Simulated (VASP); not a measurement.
# YCo4B (P-6m2) in VASP: single point with PBEsol

Aim: the single point of YCo4B with PBEsol.

Program: VASP 6.6.1. These are calculated values, not measurements. Logs are shortened: lines on timing, memory, paths and dates and some standing lists are left out, and cuts for length are marked.

**1. The cell of the first run**

It takes space group P-6m2 (No. 187, hexagonal). Conventional cell: a = 4.909 Å, b = 4.909 Å, c = 3.459 Å, α = 90.00°, β = 90.00°, γ = 120.00°. Within 3.7 Å of Y (site symmetry -6m2) lie 15 Co at 2.83 to 3.00 Å and 3 B at 2.83 Å and 2 Y at 3.46 Å. Within 2.9 Å of Co (site symmetry mm2) lie 2 B at 2.19 Å and 6 Co at 2.28 to 2.58 Å. Co (site symmetry -6m2) has 6 Co at 2.28 Å and 3 B at 2.83 Å and 3 Y at 2.83 Å within 3.0 Å. Within 2.9 Å of B (site symmetry -6m2) lie 9 Co at 2.19 to 2.83 Å and 3 Y at 2.83 Å.

**2. Single point, PBEsol, collinear spin, ferrimagnetic start**

The input, INCAR:

```
PREC = Accurate
ENCUT = 520
EDIFF = 1E-6
ISMEAR = 0
SIGMA = 0.1
LREAL = F
LASPH = T
NELM = 150
ALGO = Normal
ISIF = 2
LWAVE = F
LCHARG = T
ISPIN = 2
MAGMOM = -0.14 1.12 1.12 1.12 1.69 0
LORBIT = 11
LMAXMIX = 4
GGA = PS
LELF = T
LVHAR = T
NBANDS = 38
```

The input, KPOINTS:

```
regular mesh
0
Gamma
  6 6 6
```

The input, POSCAR:

```
YCo4B
1.0
    4.9092041080      0.0000000000      0.0000000000
   -2.4546020540      4.2514954699      0.0000000000
    0.0000000000      0.0000000000      3.4587430815
Y Co B
1 4 1
Direct
    0.6666666667      0.3333333333      0.0000000000
    0.6835308607      0.8417654304      0.5000000000
    0.1582345696      0.8417654304      0.5000000000
    0.1582345696      0.3164691393      0.5000000000
    0.3333333333      0.6666666667      0.0000000000
    0.0000000000      0.0000000000      0.0000000000
```

Potentials or basis: VASP PAW PBE potentials, release 64 (Y_sv, Co, B).

Run with:

```sh
cat potpaw_PBE.64/Y_sv/POTCAR potpaw_PBE.64/Co/POTCAR potpaw_PBE.64/B/POTCAR > POTCAR
mpirun -np 1 vasp_std > vasp.out
```

OUTCAR:

```text
PREC = Accurate
   ENCUT = 520
   EDIFF = 1E-6
   ISMEAR = 0
   LREAL = F
   LASPH = T
   NELM = 150
   ISIF = 2
   ISPIN = 2
   LORBIT = 11
   GGA = PS

 ion  position               nearest neighbor table
   1  0.667  0.333  0.000-   6 2.83   5 2.83   5 2.83   6 2.83   6 2.83   5 2.83   4 3.00   4 3.00
                             2 3.00   2 3.00   3 3.00   3 3.00   3 3.00   3 3.00   4 3.00   4 3.00
   2  0.684  0.842  0.500-   6 2.19   6 2.19   5 2.28   5 2.28   3 2.33   4 2.33   3 2.58   4 2.58
                             1 3.00   1 3.00   1 3.00   1 3.00
   3  0.158  0.842  0.500-   6 2.19   6 2.19   5 2.28   5 2.28   2 2.33   4 2.33   2 2.58   4 2.58
                             1 3.00   1 3.00   1 3.00   1 3.00
   4  0.158  0.316  0.500-   6 2.19   6 2.19   5 2.28   5 2.28   2 2.33   3 2.33   2 2.58   3 2.58
                             1 3.00   1 3.00   1 3.00   1 3.00
   5  0.333  0.667  0.000-   3 2.28   3 2.28   2 2.28   2 2.28   4 2.28   4 2.28   1 2.83   1 2.83
                             1 2.83
   6  0.000  0.000  0.000-   3 2.19   3 2.19   2 2.19   2 2.19   4 2.19   4 2.19   1 2.83   1 2.83
                             1 2.83

  LATTYP: Found a hexagonal cell.
 ALAT       =     4.9092041080
 C/A-ratio  =     0.7045425298

  Lattice vectors:

 A1 = (   4.9092041080,   0.0000000000,   0.0000000000)
 A2 = (  -2.4546020540,   4.2514954699,   0.0000000000)
 A3 = (   0.0000000000,   0.0000000000,   3.4587430815)

Analysis of symmetry for initial positions (statically):
=====================================================================
 Subroutine PRICEL returns:
 Original cell was already a primitive cell.

 Routine SETGRP: Setting up the symmetry group for a
 hexagonal supercell.

 Subroutine GETGRP returns: Found 12 space group operations
 (whereof 12 operations were pure point group operations)
 out of a pool of 24 trial point group operations.

The static configuration has the point symmetry D_3h.

Analysis of symmetry for dynamics (positions and initial velocities):
=====================================================================
 Subroutine PRICEL returns:
 Original cell was already a primitive cell.

 Routine SETGRP: Setting up the symmetry group for a
 hexagonal supercell.

 Subroutine GETGRP returns: Found 12 space group operations
 (whereof 12 operations were pure point group operations)
 out of a pool of 24 trial point group operations.

The dynamic configuration has the point symmetry D_3h.

Analysis of structural, dynamic, and magnetic symmetry:
=====================================================================
 Subroutine PRICEL returns:
 Original cell was already a primitive cell.

 Routine SETGRP: Setting up the symmetry group for a
 hexagonal supercell.

 Subroutine GETGRP returns: Found 12 space group operations
 (whereof 12 operations were pure point group operations)
 out of a pool of 24 trial point group operations.

The overall configuration has the point symmetry D_3h.

 Subroutine INISYM returns: Found 12 space group operations
 (whereof 12 operations are pure point group operations),
 and found     1 'primitive' translations

----------------------------------------------------------------------------------------

                                     Primitive cell

  volume of cell :      72.1890

  direct lattice vectors                    reciprocal lattice vectors
     4.909204108  0.000000000  0.000000000     0.203699007  0.117605676  0.000000000
    -2.454602054  4.251495470  0.000000000     0.000000000  0.235211353  0.000000000
     0.000000000  0.000000000  3.458743082     0.000000000  0.000000000  0.289122371

  length of vectors
     4.909204108  4.909204108  3.458743082     0.235211353  0.235211353  0.289122371

  position of ions in fractional coordinates (direct lattice)
     0.666666667  0.333333333  0.000000000
     0.683530861  0.841765430  0.500000000
     0.158234570  0.841765430  0.500000000
     0.158234570  0.316469139  0.500000000
[... 62 lines left out ...]
  0.166667 -0.000000  0.500000      6.000000
  0.333333  0.000000  0.500000      6.000000
 [... further k-points ...]
   k-points           NKPTS =     28   k-points in BZ     NKDIM =     28   number of bands    NBANDS=     38
   number of dos      NEDOS =    301   number of ions     NIONS =      6
   total plane-waves  NPLWV =  44800
   dimension x,y,z NGX =    40 NGY =   40 NGZ =   28
   dimension x,y,z NGXF=    80 NGYF=   80 NGZF=   56
   ions per type =               1   4   1
   NGX,Y,Z   is equivalent  to a cutoff of  13.55, 13.55, 13.46 a.u.
   NGXF,Y,Z  is equivalent  to a cutoff of  27.09, 27.09, 26.92 a.u.
 SYSTEM =  unknown system
   PREC   = accura    normal or accurate (medium, high low for compatibility)
   ISTART =      0    job   : 0-new  1-cont  2-samecut
   ICHARG =      2    charge: 1-file 2-atom 10-const
   ISPIN  =      2    spin polarized calculation?
   LNONCOLLINEAR =      F non collinear calculations
   LSORBIT =      F    spin-orbit coupling
   LASPH  =      T    aspherical Exc in radial PAW
   ENCUT  =  520.0 eV  38.22 Ry    6.18 a.u.   9.13  9.13  6.43*2*pi/ulx,y,z
   NELM   =    150;   NELMIN=  2; NELMDL= -5     # of ELM steps
   EDIFF  = 0.1E-05   stopping-criterion for ELM
   LREAL  =      F    real-space projection
   EDIFFG = 0.1E-04   stopping-criterion for IOM
   NSW    =      0    number of steps for IOM
   IBRION =     -1    ionic relax: 0-MD 1-quasi-New 2-CG
   NFREE  =      0    steps in history (QN), initial steepest desc. (CG)
   ISIF   =      2    stress and relaxation
   ISYM   =      2    0-nonsym 1-usesym 2-fastsym
   POTIM  = 0.5000    time-step for ionic-motion
   TEBEG  =    0.0;   TEEND  =   0.0 temperature during run
   PSTRESS=    0.0 pullay stress
   NELECT =      50.0000    total number of electrons
   NUPDOWN=      -1.0000    fix difference up-down
   EMIN   =  10.00;   EMAX   =-10.00  energy-range for DOS
   EFERMI =   0.00;   METHOD = LEGACY
   ISMEAR =     0;   SIGMA  =   0.10  broadening in eV -4-tet -1-fermi 0-gaus
   EFERMI_NEDOS =   21; number of points for ismear=-14 and -15
   IALGO  =     38    algorithm
   IMIX   =      4    mixing-type and parameters
     AMIX     =   0.40;   BMIX     =  1.00
     AMIX_MAG =   1.60;   BMIX_MAG =  1.00
  volume/ion in A,a.u.               =      12.03        81.19
  Fermi-wavevector in a.u.,A,eV,Ry     =   1.448464  2.737201 28.545687  2.098049
  Thomas-Fermi vector in A             =   2.566302
   LORBIT       =     11    0 simple, 1 ext, 2 COOP (PROOUT), +10 PAW based schemes
   GGA     = PS    functional components
   LHFCALC =     F    Hartree Fock is set to
   AEXX    =    0.0000 exact exchange contribution
   IVDW    =     0    specifies the selected vdW correction
   LEPSILON=     F    determine dielectric tensor
   LRPA    =     F    only Hartree local field effects (RPA)
 spin polarized calculation
 Gauss-broadening in eV      SIGMA  =   0.10
  energy-cutoff  :      520.00
  volume of cell :       72.19
 maximum number of plane-waves:      1970
 NGX is ok and might be reduce to    40
   NGX = 19   NGY = 19   NGZ = 13

 number of electron      50.0000005 magnetization       4.0179537

 Free energy of the ion-electron system (eV)
  ---------------------------------------------------
  ext. energy  EPLUGINS =         0.00000000
  ---------------------------------------------------
  free energy    TOTEN  =       -45.91580003 eV

  energy without entropy =      -45.88365631  energy(sigma->0) =      -45.89972817

 E-fermi :   8.1991     XC(G=0): -12.7316

 val. band max:        8.1973071624   @ k =   0.1667  -0.0000   0.3333
 cond. band min:       8.1998254816   @ k =   0.5000   0.0000   0.1667
 fundamental gap:      0.0025183192
 Fermi energy:         8.1991158290

 spin component 1

 k-point     1 :       0.0000    0.0000    0.0000
  band No.  band energies     occupation
      1     -33.2777      1.00000
      2     -13.4113      1.00000
      3     -13.4113      1.00000
      4     -13.1695      1.00000
      5      -1.4744      1.00000
      6       2.8697      1.00000
[... 949 lines left out ...]
     36      15.4964      0.00000
     37      16.4735      0.00000

 [... further k-points ...]

 spin component 2

 k-point     1 :       0.0000    0.0000    0.0000
  band No.  band energies     occupation
      1     -33.3554      1.00000
      2     -13.5071      1.00000
      3     -13.5071      1.00000
      4     -13.2679      1.00000
      5      -1.4452      1.00000
      6       3.6248      1.00000
[... 949 lines left out ...]
     36      15.4716      0.00000
     37      16.7729      0.00000

 [... further k-points ...]

 [bands above 37 left out]

------------------------ aborting loop because EDIFF is reached ----------------------------------------

  FORCE on cell =-STRESS in cart. coord.  units (eV):
  Direction    XX          YY          ZZ          XY          YZ          ZX
  --------------------------------------------------------------------------------------
  -------------------------------------------------------------------------------------
  Total       -0.1694095     -0.1694095     -0.5223306      0.0000000      0.0000000      0.0000000
  in kB       -3.7599070     -3.7599070    -11.5927101      0.0000000      0.0000000      0.0000000
  external PRESSURE =      -6.3708414 kB  Pullay stress =       0.0000000 kB

 VOLUME and BASIS-vectors are now :
 -----------------------------------------------------------------------------
  energy-cutoff  :      520.00
  volume of cell :       72.19
      direct lattice vectors                 reciprocal lattice vectors
     4.909204108  0.000000000  0.000000000     0.203699007  0.117605676  0.000000000
    -2.454602054  4.251495470  0.000000000     0.000000000  0.235211353  0.000000000
     0.000000000  0.000000000  3.458743082     0.000000000  0.000000000  0.289122371

 POSITION                                       TOTAL-FORCE (eV/Angst)
 -----------------------------------------------------------------------------------
      2.45460      1.41717      0.00000        -0.000000      0.000000      0.000000
      1.28939      3.57876      1.72937         0.008867      0.005119     -0.000000
     -1.28939      3.57876      1.72937        -0.008867      0.005119     -0.000000
     -0.00000      1.34547      1.72937        -0.000000     -0.010238      0.000000
     -0.00000      2.83433      0.00000        -0.000000      0.000000      0.000000
      0.00000      0.00000      0.00000        -0.000000      0.000000      0.000000
 -----------------------------------------------------------------------------------
    total drift:                                0.000001     -0.000000      0.000000

  FREE ENERGIE OF THE ION-ELECTRON SYSTEM (eV)
  ---------------------------------------------------
  free  energy   TOTEN  =       -45.9158000305 eV

  energy  without entropy=      -45.8836563109  energy(sigma->0) =      -45.89972817

 total charge

# of ion       s       p       d       f       tot
--------------------------------------------------
    1        2.231   6.470   1.108   0.062   9.872
    2        0.522   0.574   7.359   0.000   8.455
    3        0.522   0.574   7.359   0.000   8.455
    4        0.522   0.574   7.359   0.000   8.455
    5        0.578   0.562   7.327   0.000   8.467
    6        0.682   0.980   0.000   0.000   1.662
--------------------------------------------------
tot          5.057   9.734  30.511   0.062  45.365

 magnetization (x)

# of ion       s       p       d       f       tot
--------------------------------------------------
    1       -0.005  -0.061  -0.146  -0.001  -0.213
    2       -0.003  -0.013   0.958   0.000   0.942
    3       -0.003  -0.013   0.958   0.000   0.942
    4       -0.003  -0.013   0.958   0.000   0.942
    5        0.005  -0.017   1.479   0.000   1.467
    6        0.004  -0.020   0.000   0.000  -0.017
--------------------------------------------------
tot         -0.005  -0.137   4.206  -0.001   4.063
```

Wall time 9.4 min (1 thread of Oxide Virtual Turin-like, shared host); peak memory 0.29 GiB.

Results:

```
Free energy                                           : -45.9158 eV
Pressure                                              : -0.6 GPa
Largest force                                         : 0.010 eV/Å
Band gap on the k mesh                                : zero (filled and empty bands overlap)
Net moment                                            : 4.02 μB per cell
Site moments                                          : Y -0.21; Co +0.94, +1.47; B -0.02 μB
Valence electrons inside the program's atomic spheres : Y 9.87; Co 8.46, 8.47; B 1.66
```

Forces on the atoms (eV/Å):
```
Y    0.000  0.000  0.000
Co   0.009  0.005  0.000
Co  -0.009  0.005  0.000
Co   0.000 -0.010  0.000
Co   0.000  0.000  0.000
B    0.000  0.000  0.000
```

Caveat: the PAW data sets were made with another functional, which shifts forces and pressure a little.
